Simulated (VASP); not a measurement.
# A VASP study of FePt (Tetraferroplatinum) (LDA): structure first, properties next

Aim: relax FePt (Tetraferroplatinum) with LDA, compute its properties on that cell and hold them against experiment. The steps: magnetic order: ferromagnetic, magnetic order: antiferromagnetic, q = (0, 0, 1/2), magnetic order: antiferromagnetic, q = (1/2, 1/2, 1/2), magnetic order: antiferromagnetic, q = (1/2, 1/2, 0), the orders side by side, relaxing cell and atoms (LDA), second relaxation, density, ELF and potential (LDA), bands along the symmetry lines (LDA), total and projected DOS (LDA), electric field gradients (LDA) and ionic relaxation at fixed cell (LDA), changed input. The start is a cell from a database of measured crystal structures.

Calculated with VASP 6.6.1; LDA, spin-polarised from a ferromagnetic start (one magnetic atom a cell); plane waves and PAW (Fe, Pt), in the first sound run; inputs show where later runs differ.

Experimental background.

For FePt, L1_0 tetragonal (quoted experimental value, 300 K), “Dynamical properties of ordered Fe-Pt alloys” (2015, arxiv:1501.05550) quotes earlier work: lattice constant c (c, ferromagnetic phase) 3.713 Å.

## Step 1: Set-up

Symmetry: P4/mmm, No. 123, tetragonal system. The conventional cell has a = 2.724 Å, b = 2.724 Å, c = 3.720 Å, α = 90.00°, β = 90.00°, γ = 90.00°. Fe has 8 Pt at 2.68 Å and 4 Fe at 2.72 Å nearest. Pt has 8 Fe at 2.68 Å and 4 Pt at 2.72 Å nearest. Farther neighbours are not listed.

Structure file:

```
Fe Pt
1.0
     2.72350    0.00000    0.00000
     0.00000    2.72350    0.00000
     0.00000    0.00000    3.72000
Fe Pt
1 1
Cartesian
  0.0000 0.0000 0.0000
  1.3618 1.3618 1.8600
```

## Step 2: Magnetic order: ferromagnetic

The properties of a magnet depend on its order, so a few collinear patterns are compared first on the cell as listed, beginning with all moments parallel. LDA, the lowest rung, knows the local density alone.

Input file INCAR:

```
SYSTEM = FePt
PREC = Accurate
ENCUT = 400
EDIFF = 1E-06
NELM = 100
ISMEAR = 1
SIGMA = 0.2
LREAL = .FALSE.
ALGO = Normal
GGA = CA
NBANDS = 18
ISPIN = 2
MAGMOM = 3 0
LASPH = .TRUE.
LMAXMIX = 4
LORBIT = 11
LWAVE = .FALSE.
LCHARG = .FALSE.
KPAR = 4
ISIF = 2
```

Input file POSCAR:

```
FePt
1.0
    2.7235000000      0.0000000000      0.0000000000
    0.0000000000      2.7235000000      0.0000000000
    0.0000000000      0.0000000000      3.7200000000
Fe Pt
1 1
Direct
    0.0000000000      0.0000000000      0.0000000000
    0.5000000000      0.5000000000      0.5000000000
```

Input file KPOINTS:

```
Automatic mesh
0
Gamma
8 8 6
0 0 0
```

PAW data sets: Fe and Pt (LDA family, release 64).

Started as:

```sh
$ mpirun -np 4 vasp_std
```

What it wrote:

```text
[banner, memory and clock lines left out]
running    4 mpi-ranks, on    1 nodes
 distrk:  each k-point on    1 cores,    4 groups
 distr:  one band on    1 cores,    1 groups

 POSCAR found type information on POSCAR FePt
 POSCAR found :  2 types and       2 ions
 LDA part: xc-table for (Slater(with rela. corr.)+CA(PZ))
 , standard interpolation
 POSCAR, INCAR and KPOINTS ok, starting setup
 FFT: planning ... GRIDC
 FFT: planning ... GRID_SOFT
 FFT: planning ... GRID
 WAVECAR not read
 entering main loop
       N       E                     dE             d eps       ncg     rms          rms(c)
DAV:   1     0.748726819220E+02    0.74873E+02   -0.72485E+03  4664   0.924E+02
DAV:   2    -0.157775050391E+02   -0.90650E+02   -0.79450E+02  4388   0.203E+02
DAV:   3    -0.185769573947E+02   -0.27995E+01   -0.27234E+01  5130   0.431E+01
DAV:   4    -0.186098647539E+02   -0.32907E-01   -0.32889E-01  5070   0.397E+00
DAV:   5    -0.186108132256E+02   -0.94847E-03   -0.94843E-03  5098   0.759E-01    0.167E+01
DAV:   6    -0.197175546472E+02   -0.11067E+01   -0.11136E+01  4646   0.720E+01    0.245E+01
DAV:   7    -0.171348878044E+02    0.25827E+01   -0.90130E+00  5540   0.705E+01    0.861E+00
DAV:   8    -0.170481597438E+02    0.86728E-01   -0.35268E-01  5492   0.794E+00    0.421E+00
DAV:   9    -0.169685686381E+02    0.79591E-01   -0.11060E-01  6262   0.665E+00    0.168E+00
DAV:  10    -0.169559634931E+02    0.12605E-01   -0.25428E-02  6510   0.281E+00    0.611E-01
DAV:  11    -0.169550789976E+02    0.88450E-03   -0.14613E-03  5518   0.447E-01    0.212E-01
DAV:  12    -0.169549742736E+02    0.10472E-03   -0.12653E-04  5866   0.143E-01    0.699E-02
DAV:  13    -0.169549795074E+02   -0.52339E-05   -0.20189E-05  5048   0.720E-02    0.337E-02
DAV:  14    -0.169549752063E+02    0.43011E-05   -0.29435E-06  3614   0.399E-02    0.121E-02
DAV:  15    -0.169549745497E+02    0.65654E-06   -0.99358E-07  2410   0.241E-02
   1 F= -.16954975E+02 E0= -.16956846E+02  d E =0.561582E-02  mag=     3.2531
```

The job ended after 13 s (4 MPI ranks of Intel Xeon Platinum 8375C at 2.90GHz (Ice Lake), shared host; peak memory 0.54 GiB).

The logs omit lines about the potential files and the build; timing stands in the text.

From OUTCAR (step 2):

```text
ion  position               nearest neighbor table
   1  0.000  0.000  0.000-   2 2.68   2 2.68   2 2.68   2 2.68   2 2.68   2 2.68   2 2.68   2 2.68

  LATTYP: Found a simple tetragonal cell.
 ALAT       =     2.7235000000
 C/A-ratio  =     1.3658894804

 Subroutine GETGRP returns: Found 16 space group operations
 (whereof 16 operations were pure point group operations)

The static configuration has the point symmetry D_4h.

 Found     60 irreducible k-points:

   k-points           NKPTS =     60   k-points in BZ     NKDIM =     60   number of bands    NBANDS=     18

   dimension x,y,z NGX =    18 NGY =   18 NGZ =   24
   dimension x,y,z NGXF=    36 NGYF=   36 NGZF=   48

   ENCUT  =  400.0 eV  29.40 Ry    5.42 a.u.   4.44  4.44  6.07*2*pi/ulx,y,z

   NELECT =      18.0000    total number of electrons

 k-points in reciprocal lattice and weights: Automatic mesh
   0.00000000  0.00000000  0.00000000       0.003
   0.12500000  0.00000000  0.00000000       0.010
   0.25000000  0.00000000  0.00000000       0.010
   0.37500000  0.00000000  0.00000000       0.010
   0.50000000  0.00000000  0.00000000       0.005
   0.12500000  0.12500000  0.00000000       0.010
   0.25000000  0.12500000  0.00000000       0.021
   0.37500000  0.12500000  0.00000000       0.021
   0.50000000  0.12500000  0.00000000       0.010
[...]
0.50000000  0.37500000  0.50000000       0.010
   0.50000000  0.50000000  0.50000000       0.003

 average (electrostatic) potential at core
       1 -41.4677       2 -65.6957

 E-fermi :   8.4116

 spin component 1
 k-point     1 :       0.0000    0.0000    0.0000
  band No.  band energies     occupation
    ...
      7       6.5797      1.00000
      8       6.7932      1.00000
      9       8.0680      1.01776
     10       8.2334      1.00977
     11       8.2334      1.00977
     12      10.7649     -0.00000
     13      18.3265      0.00000
     14      20.1169      0.00000
     15      20.1169      0.00000
     16      25.6509      0.00000
    ...

 k-point     2 :       0.1250    0.0000    0.0000
  band No.  band energies     occupation
    ...
      7       6.4789      1.00000
      8       6.7958      1.00000
      9       7.2241      1.00000
     10       7.7207      1.00001
     11       8.1242      1.03035
     12      12.1736     -0.00000
     13      17.6011      0.00000
     14      18.8442      0.00000
     15      20.8581      0.00000
     16      25.9928      0.00000
    ...

 k-point     3 :       0.2500    0.0000    0.0000
  band No.  band energies     occupation
    ...
      7       6.0428      1.00000
      8       6.2360      1.00000
      9       6.9953      1.00000
     10       7.0452      1.00000
     11       7.8091      1.00009
     12      14.5920      0.00000
     13      14.6922      0.00000
     14      18.5042      0.00000
     15      22.7689      0.00000
     16      24.2719      0.00000
    ...

 k-point     4 :       0.3750    0.0000    0.0000
  band No.  band energies     occupation
    ...
      7       5.9693      1.00000
      8       6.1026      1.00000
      9       6.4086      1.00000
     10       7.3321      1.00000
     11       7.9118      1.00116
     12      11.9916     -0.00000
     13      17.2141      0.00000
     14      18.6232      0.00000
     15      22.2148      0.00000
     16      23.6794      0.00000
    ...

 k-point     5 :       0.5000    0.0000    0.0000
  band No.  band energies     occupation
    ...
      6       5.2855      1.00000
      7       5.8352      1.00000
      8       6.2147      1.00000
      9       6.5536      1.00000
     10       6.8889      1.00000
     11       8.7993     -0.00970
     12      10.5524     -0.00000
     13      18.9847      0.00000
     14      19.0717      0.00000
     15      21.0454      0.00000
    ...

 k-point     6 :       0.1250    0.1250    0.0000
  band No.  band energies     occupation
    ...
      7       6.2760      1.00000
      8       6.5192      1.00000
      9       6.8628      1.00000
     10       7.3929      1.00000
     11       8.2105      1.02570
     12      13.0939      0.00000
     13      17.7020      0.00000
     14      18.6011      0.00000
     15      19.5062      0.00000
     16      26.4103      0.00000
    ...

  Total       -2.2622417     -2.2622417     -2.0249068      0.0000000     -0.0000000      0.0000000
  in kB     -131.3565959   -131.3565959   -117.5757935      0.0000000     -0.0000000      0.0000000
  external PRESSURE =    -126.7629951 kB  Pullay stress =       0.0000000 kB

  energy-cutoff  :      400.00
  volume of cell :       27.59
      direct lattice vectors                 reciprocal lattice vectors
     2.723500000  0.000000000  0.000000000     0.367174592  0.000000000  0.000000000
     0.000000000  2.723500000  0.000000000     0.000000000  0.367174592  0.000000000
     0.000000000  0.000000000  3.720000000     0.000000000  0.000000000  0.268817204

 POSITION                                       TOTAL-FORCE (eV/Angst)
 -----------------------------------------------------------------------------------
      0.00000      0.00000      0.00000         0.000000      0.000000      0.000000
      1.36175      1.36175      1.86000         0.000000      0.000000      0.000000
 -----------------------------------------------------------------------------------
    total drift:                                0.000000     -0.000000     -0.000000

  FREE ENERGIE OF THE ION-ELECTRON SYSTEM (eV)
  ---------------------------------------------------
  free  energy   TOTEN  =       -16.9549745497 eV

  energy  without entropy=      -16.9605903740  energy(sigma->0) =      -16.95684649

 total charge
# of ion       s       p       d       tot
------------------------------------------
    1        0.412   0.452   6.148   7.012
    2        0.714   0.658   8.050   9.421
--------------------------------------------------
tot          1.126   1.110  14.198  16.434

 magnetization (x)
# of ion       s       p       d       tot
------------------------------------------
    1        0.002   0.002   2.831   2.834
    2       -0.021  -0.049   0.434   0.364
--------------------------------------------------
tot         -0.019  -0.047   3.265   3.199

[... 6 further parts left out ...]
```

The k-mesh is coarse for a metal. At this level the cell is under a tension of 12.7 GPa, so at these settings it is away from equilibrium.

This step gave:

| Item | Value |
| --- | --- |
| SCF cycles | 15 |
| electrons | 18 |
| bands | 18 |
| irreducible k-points | 60 |
| symmetry operations | 16 |
| free energy (TOTEN) | -16.95 eV |
| energy at zero smearing | -16.96 eV |
| Fermi energy | 8.412 eV |
| pressure | -12.68 GPa |
| moment of the cell, from the last line of the log | 3.253 μB |
| metallic | yes |

Spin moment in the PAW sphere by atom:

| atom | spin moment in the PAW sphere (μB) |
| --- | --- |
| Fe1 | 2.83 |
| Pt2 | 0.36 |

The run ends ferromagnetic with a largest moment of 2.83 μB, and the mesh shows no gap.

## Step 3: Magnetic order: antiferromagnetic, q = (0, 0, 1/2)

This step: LDA, spin-polarised from an antiferromagnetic start; plane waves and PAW (Fe, Pt) (VASP 6.6.1).

System of this step: FePt (Tetraferroplatinum). The structure is tetragonal, space group P4/mmm (No. 123). The conventional cell has a = 2.724 Å, b = 2.724 Å, c = 3.720 Å, α = 90.00°, β = 90.00°, γ = 90.00°. Fe has 8 Pt at 2.68 Å and 4 Fe at 2.72 Å nearest. Nearest to Pt lie 8 Fe at 2.68 Å and 4 Pt at 2.72 Å. Farther neighbours are not listed.

Next, a pattern with opposite moments, which needs a doubled cell; q is given in the reciprocal vectors of the primitive cell.

Edit INCAR of step 2 so:

```diff
@@ -10,5 +10,5 @@
 GGA = CA
-NBANDS = 18
+NBANDS = 26
 ISPIN = 2
-MAGMOM = 3 0
+MAGMOM = 3 -3 0 0
 LASPH = .TRUE.
```

Input file POSCAR:

```
FePt
1.0
    2.7235000000      0.0000000000      0.0000000000
    0.0000000000      2.7235000000      0.0000000000
    0.0000000000      0.0000000000      7.4400000000
Fe Pt
2 2
Direct
    0.0000000000      0.0000000000      0.0000000000
    0.0000000000      0.0000000000      0.5000000000
    0.5000000000      0.5000000000      0.2500000000
    0.5000000000      0.5000000000      0.7500000000
```

Input file KPOINTS:

```
Automatic mesh
0
Gamma
8 8 3
0 0 0
```

Started as:

```sh
$ mpirun -np 4 vasp_std
```

What it wrote:

```text
[banner, memory and clock lines left out]
running    4 mpi-ranks, on    1 nodes
 distrk:  each k-point on    1 cores,    4 groups
 distr:  one band on    1 cores,    1 groups

 POSCAR found type information on POSCAR FePt
 POSCAR found :  2 types and       4 ions
 LDA part: xc-table for (Slater(with rela. corr.)+CA(PZ))
 , standard interpolation
 POSCAR, INCAR and KPOINTS ok, starting setup
 FFT: planning ... GRIDC
 FFT: planning ... GRID_SOFT
 FFT: planning ... GRID
 WAVECAR not read
 entering main loop
       N       E                     dE             d eps       ncg     rms          rms(c)
DAV:   1     0.247883277827E+03    0.24788E+03   -0.14088E+04  3192   0.132E+03
DAV:   2    -0.160474737867E+02   -0.26393E+03   -0.24631E+03  3192   0.318E+02
DAV:   3    -0.367545556178E+02   -0.20707E+02   -0.18780E+02  3804   0.103E+02
DAV:   4    -0.373463232733E+02   -0.59177E+00   -0.58641E+00  3618   0.178E+01
DAV:   5    -0.373592888994E+02   -0.12966E-01   -0.12957E-01  3824   0.248E+00    0.228E+01
DAV:   6    -0.394885231152E+02   -0.21292E+01   -0.31847E+01  4012   0.104E+02    0.338E+01
DAV:   7    -0.345642471387E+02    0.49243E+01   -0.45256E+01  4372   0.113E+02    0.133E+01
DAV:   8    -0.341725655508E+02    0.39168E+00   -0.14102E+00  4148   0.143E+01    0.626E+00
DAV:   9    -0.339392780027E+02    0.23329E+00   -0.49430E-01  4698   0.141E+01    0.250E+00
DAV:  10    -0.339327117116E+02    0.65663E-02   -0.54649E-02  4742   0.264E+00    0.122E+00
DAV:  11    -0.339327684012E+02   -0.56690E-04   -0.11697E-02  4566   0.291E+00    0.414E-01
DAV:  12    -0.339334994704E+02   -0.73107E-03   -0.49104E-03  4756   0.911E-01    0.381E-01
DAV:  13    -0.339330850201E+02    0.41445E-03   -0.88270E-04  4396   0.783E-01    0.964E-02
DAV:  14    -0.339330583277E+02    0.26692E-04   -0.19683E-04  4768   0.202E-01    0.351E-02
DAV:  15    -0.339330606412E+02   -0.23135E-05   -0.17207E-05  4712   0.753E-02    0.100E-02
DAV:  16    -0.339330614315E+02   -0.79036E-06   -0.20127E-06  1958   0.202E-02
   1 F= -.33933061E+02 E0= -.33934360E+02  d E =0.389711E-02  mag=    -0.0000
```

The job ended after 19 s (4 MPI ranks; peak memory 0.66 GiB; 72 s of CPU time).

From OUTCAR (step 3):

```text
  LATTYP: Found a simple tetragonal cell.
 ALAT       =     2.7235000000
 C/A-ratio  =     2.7317789609

The static configuration has the point symmetry D_4h.

 Found     30 irreducible k-points:

   k-points           NKPTS =     30   k-points in BZ     NKDIM =     30   number of bands    NBANDS=     26

   dimension x,y,z NGX =    18 NGY =   18 NGZ =   50
   dimension x,y,z NGXF=    36 NGYF=   36 NGZF=  100

   ENCUT  =  400.0 eV  29.40 Ry    5.42 a.u.   4.44  4.44 12.13*2*pi/ulx,y,z

   NELECT =      36.0000    total number of electrons

 E-fermi :   8.5485

 spin component 1
 k-point     1 :       0.0000    0.0000    0.0000
  band No.  band energies     occupation
    ...
     15       7.2785      1.00000
     16       7.2785      1.00000
     17       7.4375      1.00000
     18       7.7792      1.00000
     19       7.8880      1.00002
     20       8.6641      0.09004
     21       9.6137     -0.00000
     22       9.6137     -0.00000
     23       9.7753     -0.00000
     24      10.9133     -0.00000
    ...

 k-point     2 :       0.1250    0.0000    0.0000
  band No.  band energies     occupation
    ...
     15       7.0321      1.00000
     16       7.1093      1.00000
     17       7.6623      1.00000
     18       7.6650      1.00000
     19       7.8795      1.00001
     20       8.8104     -0.03448
     21       8.8902     -0.01818
     22       9.6109     -0.00000
     23       9.6650     -0.00000
     24      12.4939     -0.00000
    ...

 k-point     3 :       0.2500    0.0000    0.0000
  band No.  band energies     occupation
    ...
     15       6.7114      1.00000
     16       7.3679      1.00000
     17       7.5798      1.00000
     18       7.8207      1.00000
     19       7.8253      1.00000
     20       8.8356     -0.03040
     21       9.2785     -0.00000
     22       9.5178     -0.00000
     23       9.5866     -0.00000
     24      14.9427      0.00000
    ...

 k-point     4 :       0.3750    0.0000    0.0000
  band No.  band energies     occupation
    ...
     15       6.8891      1.00000
     16       7.2692      1.00000
     17       7.5403      1.00000
     18       7.7658      1.00000
     19       8.2222      1.02161
     20       9.0953     -0.00038
     21       9.4787     -0.00000
     22       9.5549     -0.00000
     23       9.7620     -0.00000
     24      12.3529     -0.00000
    ...

  Total       -4.6461107     -4.6461107     -5.7260402      0.0000000     -0.0000000      0.0000000
  in kB     -134.8877284   -134.8877284   -166.2406713      0.0000000     -0.0000000      0.0000000
  external PRESSURE =    -145.3387094 kB  Pullay stress =       0.0000000 kB

  energy-cutoff  :      400.00
  volume of cell :       55.19
      direct lattice vectors                 reciprocal lattice vectors
     2.723500000  0.000000000  0.000000000     0.367174592  0.000000000  0.000000000
     0.000000000  2.723500000  0.000000000     0.000000000  0.367174592  0.000000000
     0.000000000  0.000000000  7.440000000     0.000000000  0.000000000  0.134408602

 POSITION                                       TOTAL-FORCE (eV/Angst)
 -----------------------------------------------------------------------------------
      0.00000      0.00000      0.00000        -0.000000     -0.000000     -0.000000
      0.00000      0.00000      3.72000        -0.000000     -0.000000     -0.000000
      1.36175      1.36175      1.86000         0.000000      0.000000      0.000000
      1.36175      1.36175      5.58000         0.000000      0.000000     -0.000000
 -----------------------------------------------------------------------------------
    total drift:                                0.000000      0.000000     -0.000000

  FREE ENERGIE OF THE ION-ELECTRON SYSTEM (eV)
  ---------------------------------------------------
  free  energy   TOTEN  =       -33.9330614315 eV

  energy  without entropy=      -33.9369585456  energy(sigma->0) =      -33.93436047

 total charge
# of ion       s       p       d       tot
------------------------------------------
    1        0.416   0.451   6.152   7.019
    2        0.416   0.451   6.152   7.019
    3        0.719   0.661   8.026   9.406
    4        0.719   0.661   8.026   9.406
--------------------------------------------------
tot          2.271   2.225  28.355  32.850

 magnetization (x)
# of ion       s       p       d       tot
------------------------------------------
    1        0.013   0.006   2.749   2.768
    2       -0.013  -0.006  -2.749  -2.768
    3        0.000   0.000   0.000   0.000
    4        0.000   0.000   0.000   0.000
--------------------------------------------------
tot          0.000   0.000   0.000   0.000

[... 1 part as in an earlier step ...]

[... 6 further parts left out ...]
```

At this level the cell is under a tension of 14.5 GPa, so at these settings it is away from equilibrium.

This step gave:

| Property | Result |
| --- | --- |
| SCF cycles | 16 |
| electrons | 36 |
| bands | 26 |
| irreducible k-points | 30 |
| free energy (TOTEN) | -33.93 eV |
| energy at zero smearing | -33.93 eV |
| Fermi energy | 8.549 eV |
| pressure | -14.53 GPa |

Spin moment in the PAW sphere by atom:

| atom | spin moment in the PAW sphere (μB) |
| --- | --- |
| Fe1 | 2.77 |
| Fe2 | -2.77 |
| Pt3 | 0.00 |
| Pt4 | 0.00 |

The energy lies -5.2 meV an atom from the first pattern. The run ends antiferromagnetic with a largest moment of 2.77 μB, and the mesh shows no gap.

[end of part 1 of 6]

[Lines on the potential files, build, host, timing and source positions are cut from VASP's logs without a mark.]

[Logs are printed without paths, hosts, clocks, repeated set-up lines and the standing remarks that a program may print on its own settings, such as how far it seeks lower states.]

[Hosts, paths, dates, database ids (printed as entryN), source tags and the programs' standing remarks are cut or masked in the printed files.]

[A measured line is paired with the nearest computed mode of its activity, which favours agreement.]

[In band tables of VASP the shares of atoms and orbitals are scaled to a sum of 1 inside the atoms' spheres.]
